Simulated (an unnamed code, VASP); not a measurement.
# ZrSe2 in two plane-wave programs, part 2 of 2

Aim: how closely do two programs agree when they are given the same cell, functional and k mesh? The cell is taken from a series of runs on this material, whose earlier steps may have relaxed, scaled, displaced or heated it; both programs get it as it stands.

VASP 6.6.1 and the unnamed code.

So far: The structure; VASP: relaxation of cell and atoms, PBE; the unnamed code: relaxation of cell and atoms, PBE; Comparison.

## 5. The unnamed code: zone-centre phonons, PBE

Level of this step: the unnamed code beside VASP: Kohn-Sham DFT, plane waves, PBE (unnamed code).

Second derivatives magnify differences that forces hide, and they need a tight electronic threshold.

The cell is taken from a series of runs on this material, whose earlier steps may have relaxed, scaled, displaced or heated it; both programs get it as it stands.

Input file input.yaml:

```yaml
crystal:
  lattice:
    - [3.7983596929, 0.0, 0.0]
    - [-1.8991798464, 3.2894759867, 0.0]
    - [0.0, 0.0, 6.8904242909]
  atoms:
    - { symbol: Zr, position: [0.0, 0.0, 0.0] }
    - { symbol: Se, position: [0.3333333333, 0.6666666667, 0.2297724816] }
    - { symbol: Se, position: [0.6666666667, 0.3333333333, 0.7702275184] }
kpoints:
  mp_grid: { grid: [12, 12, 6] }
hamiltonian:
  xc: pbe
scf:
  occupations: { method: fixed }
output:
  eigenvalues: true
phonons:
  method: dfpt
```

Run with:

```bash
dft run input.yaml --threads 8 --pin off --max-ram 14336MiB --backend cpu --events-out ev --progress --plain --runs-dir out
```

Numbers of over 12 decimals in the logs are rounded to 6 here.

Log:

```text
[...]
Crystal: 3 atoms, lattice volume = 86.093 Å³
Basis set: ecut = 420 eV, 1691 PW (Γ), exchange–correlation on 54×54×96 points (8 copies of the dense FFT grid, shifted against one another)
Bands: 27, of which v1, the nominal top of the filled ones, is band 22 counted from 1 (21 counted from 0)
Symmetry: 12 space group operations
k-points: 242 of 864 (irreducible under 2 space group operations, time reversal used)
[...]
ASR residual: 5.448e-5 → 0.000e0 eV/Å²; symmetrization residual: 2.738e-5 eV/Å²
  ASR residual per site (eV/Å²): 5.45e-5 4.75e-5 4.75e-5
  Γ frequencies (cm⁻¹): 0.00 0.00 0.00 96.95 96.95 139.33 139.33 183.07 240.68
  non-analytic LO–TO correction: not included (Born effective charges unavailable; polar crystals: no LO–TO splitting at Γ)
[key lines of the parts left out:]
SCF converged after 9 iterations
Free energy (F): -15126.074705 eV
Fermi energy:    7.204317 eV
```

Run time: 29 s. Hardware: 8 threads of Arm Neoverse V2, shared host; peak memory 2 GiB.

## 6. VASP: zone-centre phonons, PBE

The same cell, functional and mesh now go to VASP, with its own data sets.

Input file INCAR:

```
SYSTEM = ZrSe2
PREC = Accurate
ENCUT = 500
EDIFF = 1E-08
NELM = 120
ISMEAR = 0
SIGMA = 0.01
LREAL = .FALSE.
ALGO = Normal
GGA = PE
NBANDS = 18
LASPH = .TRUE.
LORBIT = 11
LWAVE = .FALSE.
LCHARG = .FALSE.
ISIF = 2
IBRION = 8
GGA_COMPAT = .FALSE.
EFERMI = MIDGAP
KPAR = 2
```

Input file POSCAR:

```
ZrSe2
1.0
    3.7983596929      0.0000000000      0.0000000000
   -1.8991798464      3.2894759867      0.0000000000
    0.0000000000      0.0000000000      6.8904242909
Zr Se
1 2
Direct
    0.0000000000      0.0000000000      0.0000000000
    0.3333333333      0.6666666667      0.2297724816
    0.6666666667      0.3333333333      0.7702275184
```

Input file KPOINTS:

```
Automatic mesh
0
Gamma
12 12 6
0 0 0
```

The projector-augmented-wave data sets are Zr_sv and Se (PBE family, release 64).

Run with:

```bash
mpirun -np 2 vasp_std
```

Log:

```text
[... set-up lines as in an earlier step ...]
 entering main loop
       N       E                     dE             d eps       ncg     rms          rms(c)
DAV:   1     0.167583232296E+03    0.16758E+03   -0.11132E+04  3600   0.115E+03
DAV:   2    -0.108544669108E+02   -0.17844E+03   -0.17527E+03  4658   0.271E+02
DAV:   3    -0.210316342353E+02   -0.10177E+02   -0.10134E+02  6040   0.594E+01
DAV:   4    -0.212838602507E+02   -0.25223E+00   -0.25189E+00  5172   0.787E+00
[...]
DAV:  13    -0.196038241278E+02   -0.40344E-05   -0.46196E-06  4534   0.123E-02    0.185E-03
DAV:  14    -0.196038243437E+02   -0.21589E-06   -0.46361E-07  4542   0.392E-03    0.765E-04
DAV:  15    -0.196038243433E+02    0.37357E-09   -0.42765E-08  4588   0.138E-03
   1 F= -.19603824E+02 E0= -.19603824E+02  d E =0.000000E+00
 Linear response reoptimize wavefunctions to high precision
DAV:   1    -0.196038243682E+02   -0.24878E-07   -0.29975E-09  3850   0.365E-04
DAV:   2    -0.196038243682E+02   -0.29559E-10   -0.17585E-10  2416   0.865E-05
 Linear response DOF=           4
 Linear response progress:
[...]
RMM:  14    -0.819504183651E-01   -0.56687E-07   -0.15435E-07 40907   0.145E-04    0.113E-05
RMM:  15    -0.819504148187E-01    0.35465E-08    0.15256E-07 41481   0.119E-04    0.298E-06
RMM:  16    -0.819504222816E-01   -0.74630E-08   -0.40640E-08 41548   0.106E-04    0.254E-06
 first order change of Fermi-energy   0.10089E+00
 force on displaced ion       2 direction 1 :  -3.349   0.000   0.000
 Linear response progress:
  Degree of freedom:   4/  4
       N       E                     dE             d eps       ncg     rms          rms(c)
RMM:   1    -0.109031682650E+00   -0.10903E+00   -0.79510E-03  9052   0.129E+00
RMM:   2    -0.101549413248E+00    0.74823E-02   -0.51714E-03  7009   0.358E-01    0.150E-01
RMM:   3    -0.101703225095E+00   -0.15381E-03   -0.64079E-04  7167   0.120E-01    0.104E-01
RMM:   4    -0.101869427886E+00   -0.16620E-03   -0.22669E-04  7850   0.602E-02    0.445E-02
[...]
RMM:  12    -0.101984882630E+00    0.71784E-07    0.32400E-07  9183   0.357E-04    0.983E-06
RMM:  13    -0.101984875032E+00    0.75974E-08   -0.58856E-07  9078   0.235E-04    0.117E-05
RMM:  14    -0.101984881185E+00   -0.61528E-08   -0.38022E-08  9048   0.171E-04    0.297E-06
 first order change of Fermi-energy  -0.20951E-01
 force on displaced ion       2 direction 3 :  -0.000  -0.000  -7.988
 Linear response finished
```

Parts of OUTCAR (step 6):

```text
  Total        0.0445776      0.0445776      0.0479121      0.0000000      0.0000000      0.0000000
  in kB        0.8295798      0.8295798      0.8916354      0.0000000      0.0000000      0.0000000
  external PRESSURE =       0.8502650 kB  Pullay stress =       0.0000000 kB

 POSITION                                       TOTAL-FORCE (eV/Angst)
 -----------------------------------------------------------------------------------
      0.00000      0.00000      0.00000        -0.000000      0.000000      0.000000
     -0.00000      2.19298      1.58323        -0.000000      0.000000      0.016611
      1.89918      1.09649      5.30719         0.000000     -0.000000     -0.016611
 -----------------------------------------------------------------------------------
    total drift:                                0.000000      0.000000      0.000000

[... 1 part as in an earlier step ...]

[... 1 further part left out ...]
```

## 7. Differences

What differs besides the data sets and the points named for the pairs above, as far as they apply: fixed occupations in the unnamed code, narrow Gaussian smearing in VASP; the data sets hold 44 valence electrons in the unnamed code (on its default PAW (the set named soft_2) files) and 24 in VASP. Total energies have different zeros and are not compared.

Compared:

| quantity | unnamed code | VASP | difference |
| --- | --- | --- | --- |
| optical mode 1 to 2 (cm⁻¹) | 97.0 | 99.5 | -2.56 % |
| optical mode 3 to 4 (cm⁻¹) | 139.3 | 139.9 | -0.41 % |
| optical mode 5 (cm⁻¹) | 183.1 | 183.5 | -0.24 % |
| optical mode 6 (cm⁻¹) | 240.7 | 241.3 | -0.27 % |

Modes are paired by rising frequency, not by their patterns, so a pair may set unlike modes beside each other; they are those without the splitting of longitudinal modes.

## 8. Results

```yaml
difference_in_volume_relaxation_of_cell_and_atoms_pbe: -0.12 %
r_m_s_difference_of_the_optical_zone_centre_modes_each_program_s_sorted_by_frequency_zone_centre_phonons_pbe: 1.5 cm⁻¹
difference_in_optical_mode_1_to_2_zone_centre_phonons_pbe: -2.6 %
```

What this shows: The difference in volume is -0.12 % (relaxation of cell and atoms, PBE), within the 1.2 % picked in this series as the mark of a large difference, as far as the stopping tolerances let one tell. The data sets hold unlike numbers of valence electrons (44 in the unnamed code and 24 in VASP), so part of the differences may come from the potentials. Among the rows given in per cent, the largest difference of the zone-centre phonons, PBE pair is in optical mode 1 to 2, -2.6 %. Such differences can come from data sets, numerical settings and the points named under the comparisons, not from the functional's error against experiment.

[Lines on the potential files, build, host, timing and source positions are cut from VASP's logs without a mark.]

[Logs are printed without paths, hosts, clocks, repeated set-up lines and the standing remarks that a program may print on its own settings, such as how far it seeks lower states.]

[Hosts, paths, dates, database ids (printed as entryN), source tags and the programs' standing remarks are cut or masked in the printed files.]

[VASP runs that did not converge can be left out without a line of their own.]
